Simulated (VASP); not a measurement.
# Te2Pt (Moncheite): structure and properties in VASP

What structure and properties does LDA give Te2Pt (Moncheite), and how near are they to the measured ones? The steps: relaxing cell and atoms (LDA), second relaxation, density, ELF and potential (LDA), bands along the symmetry lines (LDA), total and projected DOS (LDA), zone-centre phonons (LDA), core-level energies (LDA) and bands along the symmetry lines (LDA + SOC). The start is a cell from a database of measured crystal structures.

Program: VASP 6.6.1. Level of theory: LDA; plane waves and PAW (Te, Pt), in the first sound run; inputs show where later runs differ. Results are calculated unless marked as measured.

The experiments to compare with:

“Transport properties of semimetallic transition metal dichalcogenides” (2018, arxiv:1807.08227) reports for PtTe2, trigonal 1T, by single-crystal X-ray diffraction (small single crystal): lattice constant a 4.0257 Å [measurement temperature not stated]; lattice constant c 5.2235 Å [measurement temperature not stated].

“Lorentz-violating type-II Dirac fermions in transition metal dichalcogenide PtTe2” (2016, arxiv:1607.03643) reports for PtTe2, 1T, CdI2-type trigonal, by Raman spectroscopy (self-flux grown single crystal; value given as approximate, 300 K): Raman mode (Eg) about 110 cm⁻¹; Raman mode (A1g) 157 cm⁻¹.

The database entry behind the starting cell differs from later determinations by our own check (about 0.4 % short, ideal inner coordinate), so it need not match the best structure at ambient conditions.

**1. The structure**

Before any relaxation, the start is as follows. The structure is trigonal, space group P-3m1 (No. 164). Conventional cell: a = 4.010 Å, b = 4.010 Å, c = 5.201 Å, α = 90.00°, β = 90.00°, γ = 120.00°. Nearest to Te lie 3 Pt at 2.66 Å. Nearest to Pt lie 6 Te at 2.66 Å. Farther neighbours and most contacts between anions are not listed.

**2. Relaxing cell and atoms (LDA)**

Properties are meant for the cell that this level of theory prefers, so cell and atoms are relaxed first (ISIF = 3) until forces and stress are small; EDIFFG sets the threshold. LDA, the lowest rung, knows the local density alone.

File INCAR:

```
SYSTEM = Te2Pt
PREC = Accurate
ENCUT = 400
EDIFF = 1E-06
NELM = 100
ISMEAR = 0
SIGMA = 0.05
LREAL = .FALSE.
ALGO = Normal
GGA = CA
NBANDS = 17
LASPH = .TRUE.
LORBIT = 11
LWAVE = .FALSE.
LCHARG = .FALSE.
KPAR = 2
IBRION = 2
NSW = 60
ISIF = 3
EDIFFG = -0.01
```

File POSCAR:

```
Te2Pt
1.0
    4.0100000000      0.0000000000      0.0000000000
   -2.0050000000      3.4727618692      0.0000000000
    0.0000000000      0.0000000000      5.2010000000
Te Pt
2 1
Direct
    0.3333333333      0.6666666667      0.2500000000
    0.6666666667      0.3333333333      0.7500000000
    0.0000000000      0.0000000000      0.0000000000
```

File KPOINTS:

```
Automatic mesh
0
Gamma
6 6 4
0 0 0
```

PAW data sets: Te and Pt (LDA family, release 64).

Started as:

```bash
$ mpirun -np 2 vasp_std
```

What it wrote:

```text
[banner, memory and clock lines left out]
running    2 mpi-ranks, on    1 nodes
 distrk:  each k-point on    1 cores,    2 groups
 distr:  one band on    1 cores,    1 groups

 POSCAR found type information on POSCAR TePt
 POSCAR found :  2 types and       3 ions
 LDA part: xc-table for (Slater(with rela. corr.)+CA(PZ))
 , standard interpolation
 POSCAR, INCAR and KPOINTS ok, starting setup
 FFT: planning ... GRIDC
 FFT: planning ... GRID_SOFT
 FFT: planning ... GRID
 WAVECAR not read
 entering main loop
       N       E                     dE             d eps       ncg     rms          rms(c)
DAV:   1     0.841353748560E+02    0.84135E+02   -0.81306E+03   840   0.885E+02
DAV:   2    -0.136335665760E+02   -0.97769E+02   -0.95483E+02  1049   0.177E+02
DAV:   3    -0.167903374828E+02   -0.31568E+01   -0.31448E+01   954   0.342E+01
DAV:   4    -0.168320841020E+02   -0.41747E-01   -0.41738E-01  1194   0.427E+00
DAV:   5    -0.168325230636E+02   -0.43896E-03   -0.43895E-03   982   0.341E-01    0.143E+01
DAV:   6    -0.164848433363E+02    0.34768E+00   -0.22315E+00   853   0.127E+01    0.890E+00
DAV:   7    -0.163807489168E+02    0.10409E+00   -0.54082E-01   844   0.694E+00    0.382E+00
DAV:   8    -0.163440764591E+02    0.36672E-01   -0.79442E-02   885   0.240E+00    0.814E-01
DAV:   9    -0.163428756789E+02    0.12008E-02   -0.80993E-03   929   0.687E-01    0.352E-01
DAV:  10    -0.163428146615E+02    0.61017E-04   -0.76243E-04   975   0.188E-01    0.839E-02
DAV:  11    -0.163428026576E+02    0.12004E-04   -0.84519E-05   940   0.632E-02    0.524E-02
DAV:  12    -0.163428021107E+02    0.54695E-06   -0.55614E-06   940   0.154E-02
   1 F= -.16342802E+02 E0= -.16342331E+02  d E =-.163428E+02
 curvature:   0.00 expect dE= 0.000E+00 dE for cont linesearch  0.000E+00
 trial: gam= 0.00000 g(F)=  0.467E-01 g(S)=  0.450E-01 ort = 0.000E+00 (trialstep = 0.100E+01)
 search vector abs. value=  0.916E-01
 bond charge predicted
       N       E                     dE             d eps       ncg     rms          rms(c)
DAV:   1    -0.166744122994E+02   -0.33161E+00   -0.66910E+00   854   0.201E+01    0.390E+00
DAV:   2    -0.164214851807E+02    0.25293E+00   -0.18608E+00   868   0.128E+01    0.270E+00
DAV:   3    -0.163422728826E+02    0.79212E-01   -0.24404E-01   840   0.441E+00    0.133E+00
DAV:   4    -0.163308673397E+02    0.11406E-01   -0.30566E-02   849   0.887E-01    0.695E-01
DAV:   5    -0.163286108390E+02    0.22565E-02   -0.85262E-03   948   0.576E-01    0.610E-01
DAV:   6    -0.163286177941E+02   -0.69551E-05   -0.13006E-03   882   0.312E-01    0.229E-01
DAV:   7    -0.163285656491E+02    0.52145E-04   -0.10570E-04   921   0.969E-02    0.107E-01
DAV:   8    -0.163285503493E+02    0.15300E-04   -0.56071E-05   850   0.502E-02    0.358E-02
DAV:   9    -0.163285504421E+02   -0.92799E-07   -0.18251E-06   583   0.930E-03
   2 F= -.16328550E+02 E0= -.16327895E+02  d E =0.142517E-01
[... from here on, the cycles between the ionic steps are left out ...]
   3 F= -.16361664E+02 E0= -.16361160E+02  d E =-.188620E-01
   4 F= -.16373382E+02 E0= -.16372929E+02  d E =-.117175E-01
   5 F= -.16379317E+02 E0= -.16378895E+02  d E =-.176532E-01
   6 F= -.16379387E+02 E0= -.16378985E+02  d E =-.177226E-01
   7 F= -.16381980E+02 E0= -.16381567E+02  d E =-.259381E-02
   8 F= -.16382952E+02 E0= -.16382527E+02  d E =-.356538E-02
   9 F= -.16382968E+02 E0= -.16382542E+02  d E =-.358179E-02
  10 F= -.16382907E+02 E0= -.16382496E+02  d E =0.617721E-04
  11 F= -.16383011E+02 E0= -.16382590E+02  d E =-.426585E-04
 curvature:  -0.27 expect dE=-0.151E-04 dE for cont linesearch -0.757E-07
 trial: gam= 0.39756 g(F)=  0.121E-04 g(S)=  0.436E-04 ort =-0.662E-05 (trialstep = 0.120E+01)
 search vector abs. value=  0.752E-04
 bond charge predicted
       N       E                     dE             d eps       ncg     rms          rms(c)
DAV:   1    -0.163831278238E+02   -0.11678E-03   -0.37296E-03   843   0.426E-01    0.558E-02
DAV:   2    -0.163830604289E+02    0.67395E-04   -0.31144E-04   893   0.152E-01    0.267E-02
DAV:   3    -0.163830457761E+02    0.14653E-04   -0.33558E-05   891   0.507E-02    0.157E-02
DAV:   4    -0.163830418686E+02    0.39075E-05   -0.11513E-05   926   0.201E-02    0.739E-03
DAV:   5    -0.163830415675E+02    0.30108E-06   -0.99538E-07   418   0.731E-03
  12 F= -.16383042E+02 E0= -.16382634E+02  d E =-.304352E-04
 trial-energy change:   -0.000030  1 .order   -0.000031   -0.000063    0.000002
 step:   1.1539(harm=  1.1539)  dis= 0.00127  next Energy=   -16.383042 (dE=-0.307E-04)
 reached required accuracy - stopping structural energy minimisation
```

Run time: 1.9 min. Hardware: 2 MPI ranks of AMD EPYC 7R43, shared host; peak memory 0.26 GiB.

The logs omit lines about the potential files and the build; timing stands in the text.

Parts of OUTCAR (step 2):

```text
ion  position               nearest neighbor table
   1  0.333  0.667  0.250-   3 2.66   3 2.66   3 2.66   2 3.48   2 3.48   2 3.48   2 3.48   2 3.48
                             2 3.48
   2  0.667  0.333  0.750-   3 2.66   3 2.66   3 2.66   1 3.48   1 3.48   1 3.48   1 3.48   1 3.48
                             1 3.48
   3  0.000  0.000  0.000-   1 2.66   2 2.66   2 2.66   1 2.66   2 2.66   1 2.66

  LATTYP: Found a hexagonal cell.
 ALAT       =     4.0100000000
 C/A-ratio  =     1.2970074813

 Subroutine GETGRP returns: Found 12 space group operations
 (whereof 12 operations were pure point group operations)

The static configuration has the point symmetry D_3d.

 Found     24 irreducible k-points:

   k-points           NKPTS =     24   k-points in BZ     NKDIM =     24   number of bands    NBANDS=     17

   dimension x,y,z NGX =    28 NGY =   28 NGZ =   36
   dimension x,y,z NGXF=    56 NGYF=   56 NGZF=   72

   ENCUT  =  400.0 eV  29.40 Ry    5.42 a.u.   6.54  6.54  8.48*2*pi/ulx,y,z

   NELECT =      22.0000    total number of electrons

 k-points in reciprocal lattice and weights: Automatic mesh
   0.00000000  0.00000000  0.00000000       0.007
   0.16666667  0.00000000  0.00000000       0.042
   0.33333333  0.00000000  0.00000000       0.042
   0.50000000  0.00000000  0.00000000       0.021
   0.16666667  0.16666667  0.00000000       0.042
   0.33333333  0.16666667  0.00000000       0.083
   0.33333333  0.33333333  0.00000000       0.014
   0.00000000  0.00000000  0.25000000       0.014
   0.16666667  0.00000000  0.25000000       0.042
[...]
0.33333333  0.16666667  0.50000000       0.083
   0.33333333  0.33333333  0.50000000       0.014

 average (electrostatic) potential at core
       1 -87.0336       2 -87.0336       3 -65.9549

 E-fermi :   8.9379

 k-point     1 :       0.0000    0.0000    0.0000
  band No.  band energies     occupation
    ...
      6       5.0737      2.00000
      7       5.0737      2.00000
      8       6.2044      2.00000
      9       8.4302      2.00000
     10       8.4302      2.00000
     11       9.8394      0.00000
     12       9.8394      0.00000
     13      10.5342      0.00000
     14      11.4530      0.00000
     15      13.2020      0.00000
    ...

 k-point     2 :       0.1667    0.0000    0.0000
  band No.  band energies     occupation
    ...
      7       4.9482      2.00000
      8       5.7974      2.00000
      9       7.0464      2.00000
     10       7.6173      2.00000
     11       8.6115      2.00000
     12      10.4999      0.00000
     13      10.7914      0.00000
     14      12.7811      0.00000
     15      13.7502      0.00000
     16      15.3552      0.00000
    ...

 k-point     3 :       0.3333    0.0000    0.0000
  band No.  band energies     occupation
    ...
      7       4.8658      2.00000
      8       5.3471      2.00000
      9       6.3023      2.00000
     10       6.4034      2.00000
     11       7.0099      2.00000
     12       9.7883      0.00000
     13      11.2835      0.00000
     14      12.7098      0.00000
     15      14.5243      0.00000
     16      15.0311      0.00000
    ...

  Total       -0.0002853     -0.0002853      0.0080654      0.0000000     -0.0000000     -0.0000000
  in kB       -0.0063858     -0.0063858      0.1805221      0.0000000     -0.0000000     -0.0000000
  external PRESSURE =       0.0559169 kB  Pullay stress =       0.0000000 kB

  energy-cutoff  :      400.00
  volume of cell :       71.58
      direct lattice vectors                 reciprocal lattice vectors
     4.017285237 -0.000000000 -0.000000000     0.248924321  0.143716524  0.000000000
    -2.008642619  3.479071070  0.000000000     0.000000000  0.287433047  0.000000000
    -0.000000000 -0.000000000  5.121666101     0.000000000 -0.000000000  0.195248964

 POSITION                                       TOTAL-FORCE (eV/Angst)
 -----------------------------------------------------------------------------------
     -0.00000      2.31938      1.34373         0.000000      0.000000     -0.000097
      2.00864      1.15969      3.77793        -0.000000     -0.000000      0.000097
     -2.00864      3.47907      0.00000         0.000000      0.000000      0.000000
 -----------------------------------------------------------------------------------
    total drift:                               -0.000000      0.000000      0.000000

  FREE ENERGIE OF THE ION-ELECTRON SYSTEM (eV)
  ---------------------------------------------------
  free  energy   TOTEN  =       -16.3830415675 eV

  energy  without entropy=      -16.3822268033  energy(sigma->0) =      -16.38263419

 reached required accuracy - stopping structural energy minimisation

 total charge
# of ion       s       p       d       tot
------------------------------------------
    1        1.402   1.877   0.080   3.359
    2        1.402   1.877   0.080   3.359
    3        0.683   0.652   8.117   9.452
--------------------------------------------------
tot          3.488   4.406   8.277  16.171

[... 3 further parts left out ...]
```

CONTCAR:

```
Te2Pt
   1.00000000000000
     4.0172852372486085   -0.0000000000000000   -0.0000000000000000
    -2.0086426186243043    3.4790710697300065    0.0000000000000000
    -0.0000000000000000   -0.0000000000000001    5.1216661009772437
  Te              Pt
     2     1
Direct
     0.3333333332999970    0.6666666667000030    0.2623624959362258
     0.6666666667000030    0.3333333332999970    0.7376375040637742
     0.0000000000000000    1.0000000000000000    0.0000000000000000
```

The k-mesh is coarse for a metal. The run keeps the 12 symmetry operations of its start, so it cannot find a distortion of lower symmetry.

The steps of the relaxation:

```tsv
step	energy less that of the first step (eV)	largest force (eV/Å)	pressure (GPa)	volume (Å³)
1	0.0000	0.6956	2.13	72.43
2	0.0143	0.2037	-4.44	75.84
3	-0.0189	0.2837	-0.93	73.85
4	-0.0306	0.1728	-0.59	73.10
5	-0.0365	0.0066	0.01	71.99
6	-0.0366	0.0115	-0.03	72.10
7	-0.0392	0.0074	-0.08	71.86
8	-0.0402	0.0276	-0.09	71.62
9	-0.0402	0.0299	-0.08	71.60
10	-0.0401	0.0188	0.25	71.43
11	-0.0402	0.0112	0.06	71.53
12	-0.0402	0.0001	0.01	71.58
```

```tsv
conventional cell, symmetrised	before	after	change
a (Å)	4.010	4.017	+0.2 %
b (Å)	4.010	4.017	+0.2 %
c (Å)	5.201	5.122	-1.5 %
volume (Å³/atom)	24.14	23.86	-1.2 %
```

The atoms that moved most (Å, as changes of fractional coordinates times the final cell):

```tsv
atom	dx	dy	dz	length
Te2	0.000	0.000	-0.063	0.063
Te1	0.000	0.000	0.063	0.063
```

The relaxed structure:

```xyz
3
Lattice="4.0173 0.0000 0.0000 -2.0086 3.4791 0.0000 0.0000 0.0000 5.1217" Properties=species:S:1:pos:R:3 pbc="T T T"
Te    0.0000    2.3194    1.3437
Te    2.0086    1.1597    3.7779
Pt    0.0000    0.0000    0.0000
```

This step gave:

| Item | Value |
| --- | --- |
| electrons | 22 |
| bands | 17 |
| irreducible k-points | 24 |
| symmetry operations | 12 |
| free energy (TOTEN) | -16.38 eV |
| energy at zero smearing | -16.38 eV |
| Fermi energy | 8.938 eV |
| pressure | 0.005592 GPa |
| metallic | yes |
| SCF cycles over all ionic steps | 88 |

It ends with forces under 0.001 eV/Å and a pressure of 0.01 GPa. The volume lies -1.2 % from that of the database's start, which holds the thermal and zero-point expansion of its experiment.

**3. Second relaxation**

A relaxation keeps the plane waves of the cell it began with, so it is repeated from the new cell, on a basis made for it.

INCAR is that of step 2.

File POSCAR:

```
Te2Pt
1.0
    4.0172852372      0.0000000000      0.0000000000
   -2.0086426186      3.4790710697      0.0000000000
    0.0000000000      0.0000000000      5.1216661010
Te Pt
2 1
Direct
    0.3333333333      0.6666666667      0.2623624959
    0.6666666667      0.3333333333      0.7376375041
    0.0000000000      0.0000000000      0.0000000000
```

KPOINTS is that of step 2.

Started as:

```bash
$ mpirun -np 2 vasp_std
```

What it wrote:

```text
[... set-up lines as in an earlier step ...]
 entering main loop
       N       E                     dE             d eps       ncg     rms          rms(c)
DAV:   1     0.839201934676E+02    0.83920E+02   -0.79599E+03   840   0.882E+02
DAV:   2    -0.133626599807E+02   -0.97283E+02   -0.94752E+02  1044   0.180E+02
DAV:   3    -0.167975714649E+02   -0.34349E+01   -0.34145E+01   965   0.348E+01
DAV:   4    -0.168435290824E+02   -0.45958E-01   -0.45943E-01  1096   0.445E+00
DAV:   5    -0.168441292995E+02   -0.60022E-03   -0.60021E-03  1027   0.404E-01    0.139E+01
DAV:   6    -0.165235036997E+02    0.32063E+00   -0.21365E+00   852   0.123E+01    0.862E+00
DAV:   7    -0.164210015794E+02    0.10250E+00   -0.53861E-01   846   0.699E+00    0.375E+00
DAV:   8    -0.163845358962E+02    0.36466E-01   -0.82820E-02   850   0.240E+00    0.915E-01
DAV:   9    -0.163830536526E+02    0.14822E-02   -0.79290E-03   934   0.681E-01    0.452E-01
DAV:  10    -0.163829118572E+02    0.14180E-03   -0.10383E-03   941   0.202E-01    0.813E-02
DAV:  11    -0.163828973948E+02    0.14462E-04   -0.14554E-04   869   0.782E-02    0.454E-02
DAV:  12    -0.163828991323E+02   -0.17375E-05   -0.83505E-06  1059   0.192E-02    0.324E-02
DAV:  13    -0.163828980773E+02    0.10551E-05   -0.19945E-06   660   0.111E-02    0.764E-03
DAV:  14    -0.163828977047E+02    0.37260E-06   -0.14772E-06   426   0.946E-03
   1 F= -.16382898E+02 E0= -.16382490E+02  d E =-.163829E+02
 curvature:   0.00 expect dE= 0.000E+00 dE for cont linesearch  0.000E+00
 trial: gam= 0.00000 g(F)=  0.143E-08 g(S)=  0.621E-06 ort = 0.000E+00 (trialstep = 0.100E+01)
 search vector abs. value=  0.623E-06
 reached required accuracy - stopping structural energy minimisation
```

Elapsed: 18 s, on 2 MPI ranks; peak memory 0.23 GiB; 36 s of CPU time.

OUTCAR, selected parts (step 3):

```text
  LATTYP: Found a hexagonal cell.
 ALAT       =     4.0172852372
 C/A-ratio  =     1.2749072567

The static configuration has the point symmetry D_3d.

 Found     24 irreducible k-points:

   ENCUT  =  400.0 eV  29.40 Ry    5.42 a.u.   6.55  6.55  8.35*2*pi/ulx,y,z

   NELECT =      22.0000    total number of electrons

 E-fermi :   8.9378

 k-point     1 :       0.0000    0.0000    0.0000
  band No.  band energies     occupation
    ...
      6       5.0735      2.00000
      7       5.0735      2.00000
      8       6.2043      2.00000
      9       8.4302      2.00000
     10       8.4302      2.00000
     11       9.8393      0.00000
     12       9.8393      0.00000
     13      10.5342      0.00000
     14      11.4529      0.00000
     15      13.2020      0.00000
    ...

 k-point     2 :       0.1667    0.0000    0.0000
  band No.  band energies     occupation
    ...
      7       4.9480      2.00000
      8       5.7973      2.00000
      9       7.0463      2.00000
     10       7.6172      2.00000
     11       8.6114      2.00000
     12      10.4998      0.00000
     13      10.7914      0.00000
     14      12.7810      0.00000
     15      13.7501      0.00000
     16      15.3551      0.00000
    ...

  Total       -0.0002911     -0.0002911      0.0062013      0.0000000      0.0000000      0.0000000
  in kB       -0.0065149     -0.0065149      0.1388000      0.0000000      0.0000000      0.0000000
  external PRESSURE =       0.0419234 kB  Pullay stress =       0.0000000 kB

  energy-cutoff  :      400.00
  volume of cell :       71.58
      direct lattice vectors                 reciprocal lattice vectors
     4.017285237  0.000000000  0.000000000     0.248924321  0.143716524  0.000000000
    -2.008642619  3.479071070  0.000000000     0.000000000  0.287433047  0.000000000
     0.000000000  0.000000000  5.121666101     0.000000000  0.000000000  0.195248964

 POSITION                                       TOTAL-FORCE (eV/Angst)
 -----------------------------------------------------------------------------------
     -0.00000      2.31938      1.34373        -0.000000      0.000000     -0.000122
      2.00864      1.15969      3.77793         0.000000      0.000000      0.000122
      0.00000      0.00000      0.00000         0.000000      0.000000      0.000000
 -----------------------------------------------------------------------------------
    total drift:                                0.000000     -0.000000     -0.000000

  FREE ENERGIE OF THE ION-ELECTRON SYSTEM (eV)
  ---------------------------------------------------
  free  energy   TOTEN  =       -16.3828977047 eV

  energy  without entropy=      -16.3820827957  energy(sigma->0) =      -16.38249025

 total charge
# of ion       s       p       d       tot
------------------------------------------
    1        1.403   1.877   0.080   3.359
    2        1.403   1.877   0.080   3.359
    3        0.683   0.652   8.117   9.452
--------------------------------------------------
tot          3.488   4.406   8.277  16.171

[... 4 parts as in an earlier step ...]

[... 7 further parts left out ...]
```

CONTCAR:

```
Te2Pt
   1.00000000000000
     4.0172852372000003    0.0000000000000000    0.0000000000000000
    -2.0086426186000002    3.4790710696999998    0.0000000000000000
     0.0000000000000000    0.0000000000000000    5.1216661009999997
  Te              Pt
     2     1
Direct
     0.3333333332999970    0.6666666667000030    0.2623624958999997
     0.6666666667000030    0.3333333332999970    0.7376375041000003
     0.0000000000000000    0.0000000000000000    0.0000000000000000
```

Little changed from the start: no atom moved by 0.005 Å and no cell edge by 0.1 %.

Numbers from this step:

| Property | Result |
| --- | --- |
| pressure | 0.004192 GPa |
| SCF cycles over all ionic steps | 14 |

It ends with forces under 0.001 eV/Å and a pressure of 0.00 GPa. The volume moved by under 0.01 %: the run met its threshold at the first step.

(Continued in part 2 of 5.)

[Lines on the potential files, build, host, timing and source positions are cut from VASP's logs without a mark.]

[Logs are printed without paths, hosts, clocks, repeated set-up lines and the standing remarks that a program may print on its own settings, such as how far it seeks lower states.]

[Hosts, paths, dates, database ids (printed as entryN), source tags and the programs' standing remarks are cut or masked in the printed files.]

[A measured line is paired with the nearest computed mode of its activity, which favours agreement.]

[In band tables of VASP the shares of atoms and orbitals are scaled to a sum of 1 inside the atoms' spheres.]
